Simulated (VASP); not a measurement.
# Cd₆NTe₆O: molecular dynamics with a thermostat, by thermostat

Cd₆NTe₆O, slab, 14 atoms in the cell. PBE, molecular dynamics; PAW potentials Cd, Te, N, O (PBE set).

| Thermostat | Mean temperature (K) | Rise of the mean potential energy above the start (meV/atom) | Electronic steps per ionic step after the first |
|---|---|---|---|
| friction on the slab alone, molecule free | 572 | -54.4 | 5.4 |
| friction on all atoms | 479 | -54.7 | 6.3 |
| friction on the molecule alone | 701 | -46.0 | 6.2 |
| Nose-Hoover on all atoms | 308 | -51.2 | 4.7 |
| none (NVE) | 827 | -48.1 | 5.6 |

Limits: molecule and slab give off energy as they settle or react, and that heats the run; 210 fs of 14 atoms are too short for converged averages.

## Input of the first row

INCAR:
```
ALGO = Fast
EDIFF = 1E-5
ENCUT = 400
GGA = PE
IBRION = 0
ISIF = 0
ISMEAR = -1
ISYM = 0
LANGEVIN_GAMMA = 20 20 0 0
LASPH = T
LCHARG = F
LREAL = Auto
LWAVE = F
MDALGO = 3
NCORE = 4
NELM = 60
NELMIN = 4
NSW = 140
POTIM = 1.5
PREC = Normal
RANDOM_SEED = 971396 0 0
SIGMA = 0.05
TEBEG = 300
TEEND = 300
```

KPOINTS:
```
k-points
0
Monkhorst-Pack
  1 2 1
```

POSCAR:
```
Cd6Te6NO
1.0
    9.0651089348      0.0000000000      0.0000000000
    0.0000000000      6.4100000000      0.0000000000
    0.0000000000      0.0000000000     22.5325544674
Cd Te N O
6 6 1 1
Selective dynamics
Direct
    0.2500000000      0.5000000000      0.3550418578  F F F
    0.7500000000      0.5000000000      0.3550418578  F F F
    0.5000000000      0.0000000000      0.4556197678  T T T
    0.0000000000      0.0000000000      0.4556197678  T T T
    0.7500000000      0.5000000000      0.5561976777  T T T
    0.2500000000      0.5000000000      0.5561976777  T T T
    0.5000000000      0.2500000000      0.3550418578  F F F
    0.0000000000      0.2500000000      0.3550418578  F F F
    0.7500000000      0.7500000000      0.4556197678  T T T
    0.2500000000      0.7500000000      0.4556197678  T T T
    0.0000000000      0.2500000000      0.5561976777  T T T
    0.5000000000      0.2500000000      0.5561976777  T T T
    0.0000000000      0.2500000000      0.6893383744  T T T
   -0.1067687899      0.3497512228      0.6893383744  T T T
```

Commands:
```
cat potpaw_PBE.64/Cd/POTCAR potpaw_PBE.64/Te/POTCAR potpaw_PBE.64/N/POTCAR potpaw_PBE.64/O/POTCAR > POTCAR
mpirun -np 4 vasp_std > vasp.out
```

Changes of the last row against the first:
```
- MDALGO = 3
- LANGEVIN_GAMMA = 20 20 0 0
+ MDALGO = 1
+ ANDERSEN_PROB = 0.0
```

VASP 6.6.1 took 819 s on 4 cores (Intel Xeon Platinum 8259CL @ 2.50GHz (Skylake/Cascade Lake)), a shared host.
